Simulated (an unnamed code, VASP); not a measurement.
**TaC: VASP beside the unnamed code**

One calculation is typed for both programs; each brings its own data sets. How far apart do they land? The cell is taken from a series of runs on this material, whose earlier steps may have relaxed, scaled, displaced or heated it; both programs get it as it stands.

Method: plane waves, with VASP 6.6.1 beside it; PBEsol, in the unnamed code.

## (1) The structure

It takes space group I4/mmm (No. 139, tetragonal). Conventional cell: a = 3.014 Å, b = 3.014 Å, c = 4.500 Å, α = 90.00°, β = 90.00°, γ = 90.00°. Nearest to C lie 6 Ta at 2.13 to 2.25 Å. Nearest to Ta lie 6 C at 2.13 to 2.25 Å. Farther neighbours are not listed.

## (2) VASP: zone-centre phonons, PBEsol

Second derivatives magnify differences that forces hide, and they need a tight electronic threshold.

Lines of VASP's logs that name or quote its potential files are left out.

The input, INCAR:

```
SYSTEM = TaC
PREC = Accurate
ENCUT = 600
EDIFF = 1E-08
NELM = 120
ISMEAR = 1
SIGMA = 0.2
LREAL = .FALSE.
ALGO = Normal
GGA = PS
NBANDS = 13
LASPH = .TRUE.
LORBIT = 11
LWAVE = .FALSE.
LCHARG = .FALSE.
ISIF = 2
IBRION = 8
GGA_COMPAT = .FALSE.
KPAR = 2
```

The input, POSCAR:

```
TaC
1.0
    0.0000000000      2.1309709551      2.2499531533
    2.1309709551      0.0000000000      2.2499531533
    2.1309709551      2.1309709551      0.0000000000
C Ta
1 1
Direct
    0.5000000000      0.5000000000      0.5000000000
    0.0000000000      0.0000000000      0.0000000000
```

The input, KPOINTS:

```
Automatic mesh
0
Gamma
16 16 16
0 0 0
```

The projector-augmented-wave data sets are C and Ta_pv (PBE family, release 64).

Command:

```bash
$ mpirun -np 2 vasp_std
```

Numbers of over 12 decimals in the logs are rounded to 6 here.

Output:

```text
[banner, memory and clock lines left out]
running    2 mpi-ranks, on    1 nodes
 distrk:  each k-point on    1 cores,    2 groups
 distr:  one band on    1 cores,    1 groups

 POSCAR found type information on POSCAR C Ta
 POSCAR found :  2 types and       2 ions
|                                                                             |
|               ----> ADVICE to this user running VASP <----                  |
|                                                                             |
|     You enforced a specific xc type in the INCAR file but a different       |
|     [... a line on the potential file left out ...]
|     I HOPE YOU KNOW WHAT YOU ARE DOING!                                     |
|                                                                             |

 LDA part: xc-table for (Slater+PW92), standard interpolation
 POSCAR, INCAR and KPOINTS ok, starting setup
 FFT: planning ... GRIDC
 FFT: planning ... GRID_SOFT
 FFT: planning ... GRID
 WAVECAR not read
 entering main loop
       N       E                     dE             d eps       ncg     rms          rms(c)
DAV:   1     0.865636917170E+02    0.86564E+02   -0.87017E+03  9082   0.127E+03
DAV:   2    -0.236497766904E+02   -0.11021E+03   -0.10530E+03 11024   0.322E+02
DAV:   3    -0.265445397914E+02   -0.28948E+01   -0.28702E+01 11030   0.462E+01
DAV:   4    -0.265627083281E+02   -0.18169E-01   -0.18158E-01 10189   0.397E+00
DAV:   5    -0.265628210149E+02   -0.11269E-03   -0.11268E-03 10997   0.289E-01    0.290E+01
DAV:   6    -0.233538944407E+02    0.32089E+01   -0.79682E+00 10573   0.262E+01    0.114E+01
DAV:   7    -0.233246616074E+02    0.29233E-01   -0.41656E-01 10614   0.504E+00    0.691E+00
DAV:   8    -0.232968323988E+02    0.27829E-01   -0.76205E-02 10819   0.203E+00    0.112E+00
DAV:   9    -0.232926115464E+02    0.42209E-02   -0.11744E-02 10499   0.716E-01    0.139E-01
DAV:  10    -0.232925745462E+02    0.37000E-04   -0.62450E-04 11002   0.308E-01    0.555E-02
DAV:  11    -0.232925601470E+02    0.14399E-04   -0.36716E-05 10939   0.677E-02    0.806E-03
DAV:  12    -0.232925596942E+02    0.45279E-06   -0.24873E-06 10849   0.159E-02    0.249E-03
DAV:  13    -0.232925594987E+02    0.19553E-06   -0.10370E-07 10944   0.250E-03    0.169E-03
DAV:  14    -0.232925595107E+02   -0.11948E-07   -0.73663E-09  5782   0.998E-04    0.171E-04
DAV:  15    -0.232925595090E+02    0.16448E-08   -0.68545E-10  4957   0.318E-04
   1 F= -.23292560E+02 E0= -.23292230E+02  d E =-.987470E-03
 Linear response reoptimize wavefunctions to high precision
DAV:   1    -0.232925595099E+02   -0.85470E-09   -0.18486E-10  5627   0.126E-04
DAV:   2    -0.232925595099E+02    0.18190E-11   -0.12793E-11  4752   0.387E-05
 Linear response DOF=           4
 Linear response progress:
  Degree of freedom:   1/  4
       N       E                     dE             d eps       ncg     rms          rms(c)
RMM:   1    -0.129322526604E+00   -0.12932E+00    0.13581E-02 35278   0.231E+00
RMM:   2    -0.122691149163E+00    0.66314E-02   -0.39733E-03 27834   0.447E-01    0.171E-01
RMM:   3    -0.122968727473E+00   -0.27758E-03   -0.10509E-03 24713   0.206E-01    0.801E-02
RMM:   4    -0.123927629261E+00   -0.95890E-03   -0.53145E-04 26074   0.141E-01    0.182E-02
RMM:   5    -0.123983404504E+00   -0.55775E-04   -0.20892E-05 28831   0.362E-02    0.391E-03
RMM:   6    -0.124001473065E+00   -0.18069E-04   -0.16979E-06 29639   0.801E-03    0.148E-03
RMM:   7    -0.123994181796E+00    0.72913E-05   -0.16093E-07 29746   0.233E-03    0.232E-04
RMM:   8    -0.123996801619E+00   -0.26198E-05   -0.26971E-08 30104   0.754E-04    0.120E-04
RMM:   9    -0.123995551599E+00    0.12500E-05   -0.13505E-08 29487   0.289E-04    0.146E-05
RMM:  10    -0.123995527652E+00    0.23947E-07   -0.20370E-08 33094   0.903E-05    0.722E-06
RMM:  11    -0.123995561245E+00   -0.33593E-07   -0.45006E-09 31184   0.311E-05    0.163E-06
RMM:  12    -0.123995574578E+00   -0.13333E-07    0.34189E-10 29731   0.141E-05    0.945E-07
RMM:  13    -0.123995575462E+00   -0.88394E-09    0.19793E-10 20764   0.782E-06    0.394E-07
 first order change of Fermi-energy   0.35356E-04
 force on displaced ion       1 direction 1 : -20.635   0.000   0.000
 Linear response progress:
  Degree of freedom:   2/  4
       N       E                     dE             d eps       ncg     rms          rms(c)
RMM:   1    -0.122571957626E+00   -0.12257E+00    0.42941E-02 20110   0.208E+00
RMM:   2    -0.119478390613E+00    0.30936E-02   -0.29742E-03 15563   0.382E-01    0.153E-01
RMM:   3    -0.119770039542E+00   -0.29165E-03   -0.78561E-04 13553   0.176E-01    0.718E-02
RMM:   4    -0.120646191485E+00   -0.87615E-03   -0.45256E-04 14153   0.129E-01    0.155E-02
RMM:   5    -0.120662789639E+00   -0.16598E-04   -0.16325E-05 16317   0.306E-02    0.313E-03
RMM:   6    -0.120670350304E+00   -0.75607E-05   -0.12251E-06 16235   0.680E-03    0.882E-04
RMM:   7    -0.120662681276E+00    0.76690E-05   -0.14080E-07 16770   0.203E-03    0.211E-04
RMM:   8    -0.120664436342E+00   -0.17551E-05   -0.49402E-08 16988   0.620E-04    0.991E-05
RMM:   9    -0.120663434924E+00    0.10014E-05    0.77058E-09 16275   0.243E-04    0.127E-05
RMM:  10    -0.120663356440E+00    0.78484E-07   -0.15209E-08 18440   0.763E-05    0.711E-06
RMM:  11    -0.120663423262E+00   -0.66822E-07   -0.67868E-09 16766   0.274E-05    0.123E-06
RMM:  12    -0.120663434715E+00   -0.11453E-07    0.97863E-10 16024   0.118E-05    0.821E-07
RMM:  13    -0.120663432524E+00    0.21913E-08    0.68277E-10 10213   0.664E-06    0.144E-07
 first order change of Fermi-energy   0.11368E-03
 force on displaced ion       1 direction 3 :   0.000   0.000  -9.892
 Linear response progress:
  Degree of freedom:   3/  4
       N       E                     dE             d eps       ncg     rms          rms(c)
RMM:   1    -0.135203516741E+00   -0.13520E+00    0.11069E+01 16625   0.265E+01
RMM:   2    -0.165724109188E+00   -0.30521E-01   -0.25748E-02 24653   0.155E+00    0.136E-01
RMM:   3    -0.164673284226E+00    0.10508E-02   -0.21051E-03 29669   0.369E-01    0.678E-02
RMM:   4    -0.163853970113E+00    0.81931E-03   -0.29813E-04 31557   0.140E-01    0.213E-02
RMM:   5    -0.163628864391E+00    0.22511E-03   -0.25641E-05 32282   0.315E-02    0.546E-03
RMM:   6    -0.163604747865E+00    0.24117E-04   -0.47862E-06 31201   0.107E-02    0.107E-03
RMM:   7    -0.163599856005E+00    0.48919E-05   -0.37221E-07 33092   0.339E-03    0.333E-04
RMM:   8    -0.163601192648E+00   -0.13366E-05   -0.11754E-06 33629   0.134E-03    0.109E-04
RMM:   9    -0.163602392609E+00   -0.12000E-05   -0.48962E-07 31143   0.647E-04    0.286E-05
RMM:  10    -0.163602619182E+00   -0.22657E-06   -0.36684E-07 33509   0.333E-04    0.156E-05
RMM:  11    -0.163602767182E+00   -0.14800E-06   -0.17926E-07 34425   0.174E-04    0.266E-06
RMM:  12    -0.163602762487E+00    0.46945E-08   -0.11958E-07 33320   0.997E-05    0.211E-06
RMM:  13    -0.163602703011E+00    0.59476E-07   -0.63418E-08 30966   0.656E-05    0.708E-06
RMM:  14    -0.163602765307E+00   -0.62295E-07   -0.44265E-08 29344   0.445E-05    0.376E-06
RMM:  15    -0.163602804493E+00   -0.39186E-07   -0.23300E-08 31046   0.296E-05    0.169E-06
RMM:  16    -0.163602814032E+00   -0.95389E-08   -0.15801E-08 26463   0.184E-05    0.144E-06
 first order change of Fermi-energy   0.87113E-04
 force on displaced ion       2 direction 1 : -20.634   0.000   0.000
 Linear response progress:
  Degree of freedom:   4/  4
       N       E                     dE             d eps       ncg     rms          rms(c)
RMM:   1    -0.143498074060E+00   -0.14350E+00    0.10427E+01  9513   0.256E+01
RMM:   2    -0.171692827734E+00   -0.28195E-01   -0.26331E-02 13810   0.157E+00    0.972E-02
RMM:   3    -0.170954122503E+00    0.73871E-03   -0.18824E-03 16741   0.340E-01    0.499E-02
RMM:   4    -0.170298625348E+00    0.65550E-03   -0.19918E-04 17742   0.108E-01    0.183E-02
RMM:   5    -0.170039452623E+00    0.25917E-03   -0.17560E-05 17907   0.256E-02    0.372E-03
RMM:   6    -0.170040548624E+00   -0.10960E-05   -0.27908E-06 17220   0.921E-03    0.832E-04
RMM:   7    -0.170042045164E+00   -0.14965E-05   -0.73069E-07 18660   0.286E-03    0.318E-04
RMM:   8    -0.170041919461E+00    0.12570E-06   -0.14076E-06 17960   0.114E-03    0.942E-05
RMM:   9    -0.170042897081E+00   -0.97762E-06   -0.10814E-06 17578   0.518E-04    0.254E-05
RMM:  10    -0.170043084533E+00   -0.18745E-06   -0.58603E-07 18875   0.242E-04    0.103E-05
RMM:  11    -0.170043194742E+00   -0.11021E-06   -0.33363E-07 19331   0.126E-04    0.345E-06
RMM:  12    -0.170043201632E+00   -0.68901E-08   -0.19586E-07 18909   0.713E-05    0.126E-06
RMM:  13    -0.170043220567E+00   -0.18934E-07   -0.11712E-07 17705   0.423E-05    0.102E-06
RMM:  14    -0.170043278545E+00   -0.57978E-07   -0.74195E-08 16886   0.308E-05    0.292E-06
RMM:  15    -0.170043224605E+00    0.53940E-07   -0.42792E-08 16207   0.228E-05    0.984E-07
RMM:  16    -0.170043234627E+00   -0.10022E-07   -0.29467E-08 12451   0.130E-05    0.527E-07
RMM:  17    -0.170043237576E+00   -0.29491E-08   -0.17315E-08  9042   0.957E-06    0.430E-07
 first order change of Fermi-energy  -0.25424E-05
 force on displaced ion       2 direction 3 :   0.000   0.000  -9.895
 Linear response finished
```

OUTCAR, selected parts (step 2):

```text
ion  position               nearest neighbor table
   1  0.500  0.500  0.500-   2 2.13   2 2.13   2 2.13   2 2.13   2 2.25   2 2.25
   2  0.000  0.000  0.000-   1 2.13   1 2.13   1 2.13   1 2.13   1 2.25   1 2.25

  LATTYP: Found a body centered tetragonal cell.
 ALAT       =     3.0136480257
 C/A-ratio  =     1.4931758016

 Subroutine GETGRP returns: Found 16 space group operations
 (whereof 16 operations were pure point group operations)

The static configuration has the point symmetry D_4h.

 Found    349 irreducible k-points:

   k-points           NKPTS =    349   k-points in BZ     NKDIM =    349   number of bands    NBANDS=     13

   dimension x,y,z NGX =    28 NGY =   28 NGZ =   24
   dimension x,y,z NGXF=    56 NGYF=   56 NGZF=   48

   ENCUT  =  600.0 eV  44.10 Ry    6.64 a.u.   6.19  6.19  6.02*2*pi/ulx,y,z

   NELECT =      15.0000    total number of electrons

 k-points in reciprocal lattice and weights: Automatic mesh
   0.00000000  0.00000000  0.00000000       0.000
   0.06250000  0.00000000  0.00000000       0.002
   0.12500000  0.00000000  0.00000000       0.002
   0.18750000  0.00000000  0.00000000       0.002
   0.25000000  0.00000000  0.00000000       0.002
   0.31250000  0.00000000  0.00000000       0.002
   0.37500000  0.00000000  0.00000000       0.002
   0.43750000  0.00000000  0.00000000       0.002
   0.50000000  0.00000000  0.00000000       0.001
[...]
-0.31250000  0.18750000  0.50000000       0.001
  -0.25000000  0.25000000  0.50000000       0.000

 average (electrostatic) potential at core
       1 -46.1037       2 -33.8951

  Total        5.8133584      5.8133584      0.1176265      0.0000000      0.0000000      0.0000000
  in kB      455.8050657    455.8050657      9.2226817      0.0000000      0.0000000      0.0000000
  external PRESSURE =     306.9442710 kB  Pullay stress =       0.0000000 kB

  energy-cutoff  :      600.00
  volume of cell :       20.43
      direct lattice vectors                 reciprocal lattice vectors
     0.000000000  2.130970955  2.249953153    -0.234634826  0.234634826  0.222226849
     2.130970955  0.000000000  2.249953153     0.234634826 -0.234634826  0.222226849
     2.130970955  2.130970955  0.000000000     0.234634826  0.234634826 -0.222226849

 POSITION                                       TOTAL-FORCE (eV/Angst)
 -----------------------------------------------------------------------------------
      2.13097      2.13097      2.24995         0.000000      0.000000      0.000000
      0.00000      0.00000      0.00000         0.000000     -0.000000     -0.000000
 -----------------------------------------------------------------------------------
    total drift:                                0.000000      0.000000      0.000000

 Eigenvectors and eigenvalues of the dynamical matrix
 ----------------------------------------------------

   1 f  =   21.159974 THz   132.952040 2PiTHz  705.820769 cm-1    87.510583 meV
             X         Y         Z           dx          dy          dz
      2.130971  2.130971  2.249953     0.968378   -0.000000    0.000000
      0.000000  0.000000  0.000000    -0.249487    0.000000    0.000000

   2 f  =   21.159974 THz   132.952040 2PiTHz  705.820769 cm-1    87.510583 meV
             X         Y         Z           dx          dy          dz
      2.130971  2.130971  2.249953     0.000000    0.968378    0.000000
      0.000000  0.000000  0.000000     0.000000   -0.249487    0.000000

   3 f  =   14.650722 THz    92.053203 2PiTHz  488.695493 cm-1    60.590492 meV
             X         Y         Z           dx          dy          dz
      2.130971  2.130971  2.249953     0.000000    0.000000   -0.968368
      0.000000  0.000000  0.000000    -0.000000    0.000000    0.249526

   4 f/i=    0.000109 THz     0.000685 2PiTHz    0.003637 cm-1     0.000451 meV
             X         Y         Z           dx          dy          dz
      2.130971  2.130971  2.249953    -0.010442   -0.249269    0.000000
      0.000000  0.000000  0.000000    -0.040531   -0.967530    0.000000

   5 f/i=    0.000109 THz     0.000685 2PiTHz    0.003637 cm-1     0.000451 meV
             X         Y         Z           dx          dy          dz
      2.130971  2.130971  2.249953    -0.249269    0.010442   -0.000000
      0.000000  0.000000  0.000000    -0.967530    0.040531   -0.000000

   6 f/i=    0.000510 THz     0.003202 2PiTHz    0.016998 cm-1     0.002107 meV
             X         Y         Z           dx          dy          dz
      2.130971  2.130971  2.249953    -0.000000    0.000000    0.249526
      0.000000  0.000000  0.000000    -0.000000    0.000000    0.968368

 ELASTIC MODULI CONTR FROM IONIC RELAXATION (kBar)
 Direction    XX          YY          ZZ          XY          YZ          ZX
 --------------------------------------------------------------------------------
 XX           0.0000      0.0000      0.0000      0.0000      0.0000      0.0000
 YY           0.0000      0.0000      0.0000      0.0000      0.0000      0.0000
 ZZ           0.0000      0.0000      0.0000      0.0000      0.0000      0.0000
 XY           0.0000      0.0000      0.0000      0.0000      0.0000      0.0000
 YZ           0.0000      0.0000      0.0000      0.0000      0.0000      0.0000
 ZX           0.0000      0.0000      0.0000      0.0000      0.0000      0.0000
 --------------------------------------------------------------------------------
```

(Part 1 of 2 ends here.)

[Lines on the potential files, build, host, timing and source positions are cut from VASP's logs without a mark.]

[Logs are printed without paths, hosts, clocks, repeated set-up lines and the standing remarks that a program may print on its own settings, such as how far it seeks lower states.]

[Hosts, paths, dates, database ids (printed as entryN), source tags and the programs' standing remarks are cut or masked in the printed files.]

[VASP runs that did not converge can be left out without a line of their own.]
